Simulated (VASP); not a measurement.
# CsH (Fm-3m) in VASP: notebook, part 2 of 2

VASP 6.6.1.

## Step 3: Relaxation of cell and atoms, PBEsol

This run uses another cell than the first one, of 32.50 Å³/atom.

File INCAR:

```
SYSTEM = CsH
  PREC = Accurate
  ENCUT = 600
  EDIFF = 1E-7
  ISMEAR = 0
  SIGMA = 0.01
  LREAL = .FALSE.
  LASPH = .TRUE.
  NELM = 60
  ALGO = Normal
  ISIF = 3
  LWAVE = .FALSE.
  LCHARG = .FALSE.
  GGA = PS
  IBRION = 2
  NSW = 80
  EDIFFG = -0.005
```

File KPOINTS:

```
regular mesh
0
G
  8 8 8
  0 0 0
```

File POSCAR:

```
CsH
1.0
    0.0000000000      3.1912544000      3.1912544000
    3.1912544000      0.0000000000      3.1912544000
    3.1912544000      3.1912544000      0.0000000000
Cs H
1 1
Direct
    0.0000000000      0.0000000000      0.0000000000
    0.5000000000      0.5000000000      0.5000000000
```

Potentials or basis: VASP PAW PBE potentials, release 64 (Cs_sv, H).

Run with:

```
> cat potpaw_PBE.64/Cs_sv/POTCAR potpaw_PBE.64/H/POTCAR > POTCAR
> mpirun -np 1 vasp_std > vasp.out
```

OUTCAR:

```text
SYSTEM = CsH
   PREC = Accurate
   ENCUT = 600
   EDIFF = 1E-7
   ISMEAR = 0
   LREAL = .FALSE.
   LASPH = .TRUE.
   NELM = 60
   ISIF = 3
   GGA = PS
   IBRION = 2
   NSW = 80
   EDIFFG = -0.005

 ion  position               nearest neighbor table
   1  0.000  0.000  0.000-
   2  0.500  0.500  0.500-

  LATTYP: Found a face centered cubic cell.
 ALAT       =     6.3825088000

  Lattice vectors:

 A1 = (   0.0000000000,   3.1912544000,   3.1912544000)
 A2 = (   3.1912544000,   0.0000000000,   3.1912544000)
 A3 = (   3.1912544000,   3.1912544000,   0.0000000000)

Analysis of symmetry for initial positions (statically):
=====================================================================
 Subroutine PRICEL returns:
 Original cell was already a primitive cell.

 Routine SETGRP: Setting up the symmetry group for a
 face centered cubic supercell.

 Subroutine GETGRP returns: Found 48 space group operations
 (whereof 48 operations were pure point group operations)
 out of a pool of 48 trial point group operations.

The static configuration has the point symmetry O_h .

Analysis of symmetry for dynamics (positions and initial velocities):
=====================================================================
 Subroutine PRICEL returns:
 Original cell was already a primitive cell.

 Routine SETGRP: Setting up the symmetry group for a
 face centered cubic supercell.

 Subroutine GETGRP returns: Found 48 space group operations
 (whereof 48 operations were pure point group operations)
 out of a pool of 48 trial point group operations.

The dynamic configuration has the point symmetry O_h .

 Subroutine INISYM returns: Found 48 space group operations
 (whereof 48 operations are pure point group operations),
 and found     1 'primitive' translations

----------------------------------------------------------------------------------------

                                     Primitive cell

  volume of cell :      65.0001

  direct lattice vectors                    reciprocal lattice vectors
     0.000000000  3.191254400  3.191254400    -0.156678202  0.156678202  0.156678202
     3.191254400  0.000000000  3.191254400     0.156678202 -0.156678202  0.156678202
     3.191254400  3.191254400  0.000000000     0.156678202  0.156678202 -0.156678202

  length of vectors
     4.513115253  4.513115253  4.513115253     0.271374605  0.271374605  0.271374605

  position of ions in fractional coordinates (direct lattice)
     0.000000000  0.000000000  0.000000000
     0.500000000  0.500000000  0.500000000

  ion indices of the primitive-cell ions
   primitive index   ion index
                 1           1
                 2           2

----------------------------------------------------------------------------------------

 KPOINTS: regular mesh

Automatic generation of k-mesh.
 Grid dimensions read from file:
 generate k-points for:    8    8    8

 Generating k-lattice:

  Cartesian coordinates                     Fractional coordinates (reciprocal lattice)
    -0.019584775  0.019584775  0.019584775     0.125000000  0.000000000  0.000000000
[... 46 lines left out ...]
   ions per type =               1   1
   NGX,Y,Z   is equivalent  to a cutoff of  13.26, 13.26, 13.26 a.u.
   NGXF,Y,Z  is equivalent  to a cutoff of  26.52, 26.52, 26.52 a.u.
 SYSTEM =  CsH
   PREC   = accura    normal or accurate (medium, high low for compatibility)
   ISTART =      0    job   : 0-new  1-cont  2-samecut
   ICHARG =      2    charge: 1-file 2-atom 10-const
   ISPIN  =      1    spin polarized calculation?
   LNONCOLLINEAR =      F non collinear calculations
   LSORBIT =      F    spin-orbit coupling
   LASPH  =      T    aspherical Exc in radial PAW
   ENCUT  =  600.0 eV  44.10 Ry    6.64 a.u.   9.01  9.01  9.01*2*pi/ulx,y,z
   NELM   =     60;   NELMIN=  2; NELMDL= -5     # of ELM steps
   EDIFF  = 0.1E-06   stopping-criterion for ELM
   LREAL  =      F    real-space projection
   EDIFFG = -.5E-02   stopping-criterion for IOM
   NSW    =     80    number of steps for IOM
   IBRION =      2    ionic relax: 0-MD 1-quasi-New 2-CG
   NFREE  =      1    steps in history (QN), initial steepest desc. (CG)
   ISIF   =      3    stress and relaxation
   ISYM   =      2    0-nonsym 1-usesym 2-fastsym
   POTIM  = 0.5000    time-step for ionic-motion
   TEBEG  =    0.0;   TEEND  =   0.0 temperature during run
   PSTRESS=    0.0 pullay stress
   NELECT =      10.0000    total number of electrons
   NUPDOWN=      -1.0000    fix difference up-down
   EMIN   =  10.00;   EMAX   =-10.00  energy-range for DOS
   EFERMI =   0.00;   METHOD = LEGACY
   ISMEAR =     0;   SIGMA  =   0.01  broadening in eV -4-tet -1-fermi 0-gaus
   EFERMI_NEDOS =   21; number of points for ismear=-14 and -15
   IALGO  =     38    algorithm
   IMIX   =      4    mixing-type and parameters
     AMIX     =   0.40;   BMIX     =  1.00
     AMIX_MAG =   1.60;   BMIX_MAG =  1.00
  volume/ion in A,a.u.               =      32.50       219.32
  Fermi-wavevector in a.u.,A,eV,Ry     =   0.877210  1.657686 10.469639  0.769497
  Thomas-Fermi vector in A             =   1.997127
   LORBIT       =      0    0 simple, 1 ext, 2 COOP (PROOUT), +10 PAW based schemes
   GGA     = PS    functional components
   LHFCALC =     F    Hartree Fock is set to
   AEXX    =    0.0000 exact exchange contribution
   IVDW    =     0    specifies the selected vdW correction
   LEPSILON=     F    determine dielectric tensor
   LRPA    =     F    only Hartree local field effects (RPA)
 conjugate gradient relaxation of ions
 non-spin polarized calculation
 Gauss-broadening in eV      SIGMA  =   0.01
  energy-cutoff  :      600.00
  volume of cell :       65.00
 maximum number of plane-waves:      2200
   NGX = 17   NGY = 17   NGZ = 17

--------------------------------------- Ionic step        1  -------------------------------------------

 number of electron      10.0000000 magnetization

 number of electron       9.9999999 magnetization

 Free energy of the ion-electron system (eV)
  ---------------------------------------------------
  ext. energy  EPLUGINS =         0.00000000
  ---------------------------------------------------
  free energy    TOTEN  =        -4.58342358 eV

  energy without entropy =       -4.58342358  energy(sigma->0) =       -4.58342358

------------------------ aborting loop because EDIFF is reached ----------------------------------------

  FORCE on cell =-STRESS in cart. coord.  units (eV):
  Direction    XX          YY          ZZ          XY          YZ          ZX
  --------------------------------------------------------------------------------------
  -------------------------------------------------------------------------------------
  Total       -0.2083765     -0.2083765     -0.2083765     -0.0000000      0.0000000      0.0000000
  in kB       -5.1362358     -5.1362358     -5.1362358     -0.0000000      0.0000000      0.0000000
  external PRESSURE =      -5.1362358 kB  Pullay stress =       0.0000000 kB
[... 95 lines left out ...]
--------------------------------------- Ionic step        4  -------------------------------------------

 number of electron      10.0000000 magnetization

 Free energy of the ion-electron system (eV)
  ---------------------------------------------------
  ext. energy  EPLUGINS =         0.00000000
  ---------------------------------------------------
  free energy    TOTEN  =        -4.58930445 eV

  energy without entropy =       -4.58930445  energy(sigma->0) =       -4.58930445

 E-fermi :   0.4476     XC(G=0):  -7.6027

 val. band max:        0.3172014703   @ k =   0.5000   0.0000   0.0000
 cond. band min:       2.3699360678   @ k =   0.5000   0.0000   0.0000
 fundamental gap:      2.0527345975
 Fermi energy:         0.4475660953

 k-point     1 :       0.0000    0.0000    0.0000
  band No.  band energies     occupation
      1     -21.1696      2.00000
      2      -7.5515      2.00000
      3      -7.5515      2.00000
      4      -7.5515      2.00000
      5      -1.5897      2.00000
      6       5.4284      0.00000
      7       5.4284      0.00000
      8       5.4284      0.00000
      9       6.2981      0.00000
[... 265 lines left out ...]
 k-point    24 :      -0.3750    0.2500    0.1250
  band No.  band energies     occupation
      1     -21.0573      2.00000
      2      -8.3891      2.00000
      3      -7.9103      2.00000
      4      -7.7421      2.00000
      5      -0.1460      2.00000
      6       3.2034      0.00000
      7       4.7305      0.00000
      8       5.6178      0.00000
      9       7.8113      0.00000

 [... further k-points ...]

------------------------ aborting loop because EDIFF is reached ----------------------------------------

  FORCE on cell =-STRESS in cart. coord.  units (eV):
  Direction    XX          YY          ZZ          XY          YZ          ZX
  --------------------------------------------------------------------------------------
  -------------------------------------------------------------------------------------
  Total       -0.0010014     -0.0010014     -0.0010014      0.0000000      0.0000000      0.0000000
  in kB       -0.0260878     -0.0260878     -0.0260878      0.0000000      0.0000000      0.0000000
  external PRESSURE =      -0.0260878 kB  Pullay stress =       0.0000000 kB
[... 17 lines left out ...]
  FREE ENERGIE OF THE ION-ELECTRON SYSTEM (eV)
  ---------------------------------------------------
  free  energy   TOTEN  =        -4.5893044476 eV

  energy  without entropy=       -4.5893044476  energy(sigma->0) =       -4.58930445

 reached required accuracy - stopping structural energy minimisation
```

Wall time 97 s (1 thread of Intel Xeon 8259CL, shared host); peak memory 0.22 GiB.

Results:

| Quantity | Value |
| --- | --- |
| Free energy | -4.5893 eV |
| Relaxed volume | 30.75 Å³/atom |
| Relaxed cell | a = 4.431 Å, b = 4.431 Å, c = 4.431 Å, α = 60.00°, β = 60.00°, γ = 60.00° |
| Space group after relaxing (to 0.1 Å) | Fm-3m (No. 225) |
| Energy gained by relaxing | 2.9 meV/atom |
| Ionic steps | 4 |
| Pressure after relaxing | 0.0 GPa |
| Band gap on the k mesh | 2.05 eV |

The path:
| step | energy change (eV) | largest force (eV/Å) | pressure (GPa) | volume (Å³) |
| --- | --- | --- | --- | --- |
| 1 | 0.0000 | 0.0000 | -0.51 | 65.00 |
| 2 | -0.0027 | 0.0000 | -0.39 | 64.02 |
| 3 | -0.0059 | 0.0000 | 0.04 | 61.27 |
| 4 | -0.0059 | 0.0000 | 0.00 | 61.50 |

Final structure:
```
Cs H
1.0
     0.00000    3.13287    3.13287
     3.13287    0.00000    3.13287
     3.13287    3.13287    0.00000
Cs H
1 1
Direct
  0.00000 0.00000 0.00000
  0.50000 0.50000 0.50000
```

Caveat: the PAW data sets were made with another functional, which shifts forces and pressure a little; spin-orbit coupling is left out, which moves the levels of the heavy elements. A k mesh can miss the band edges.
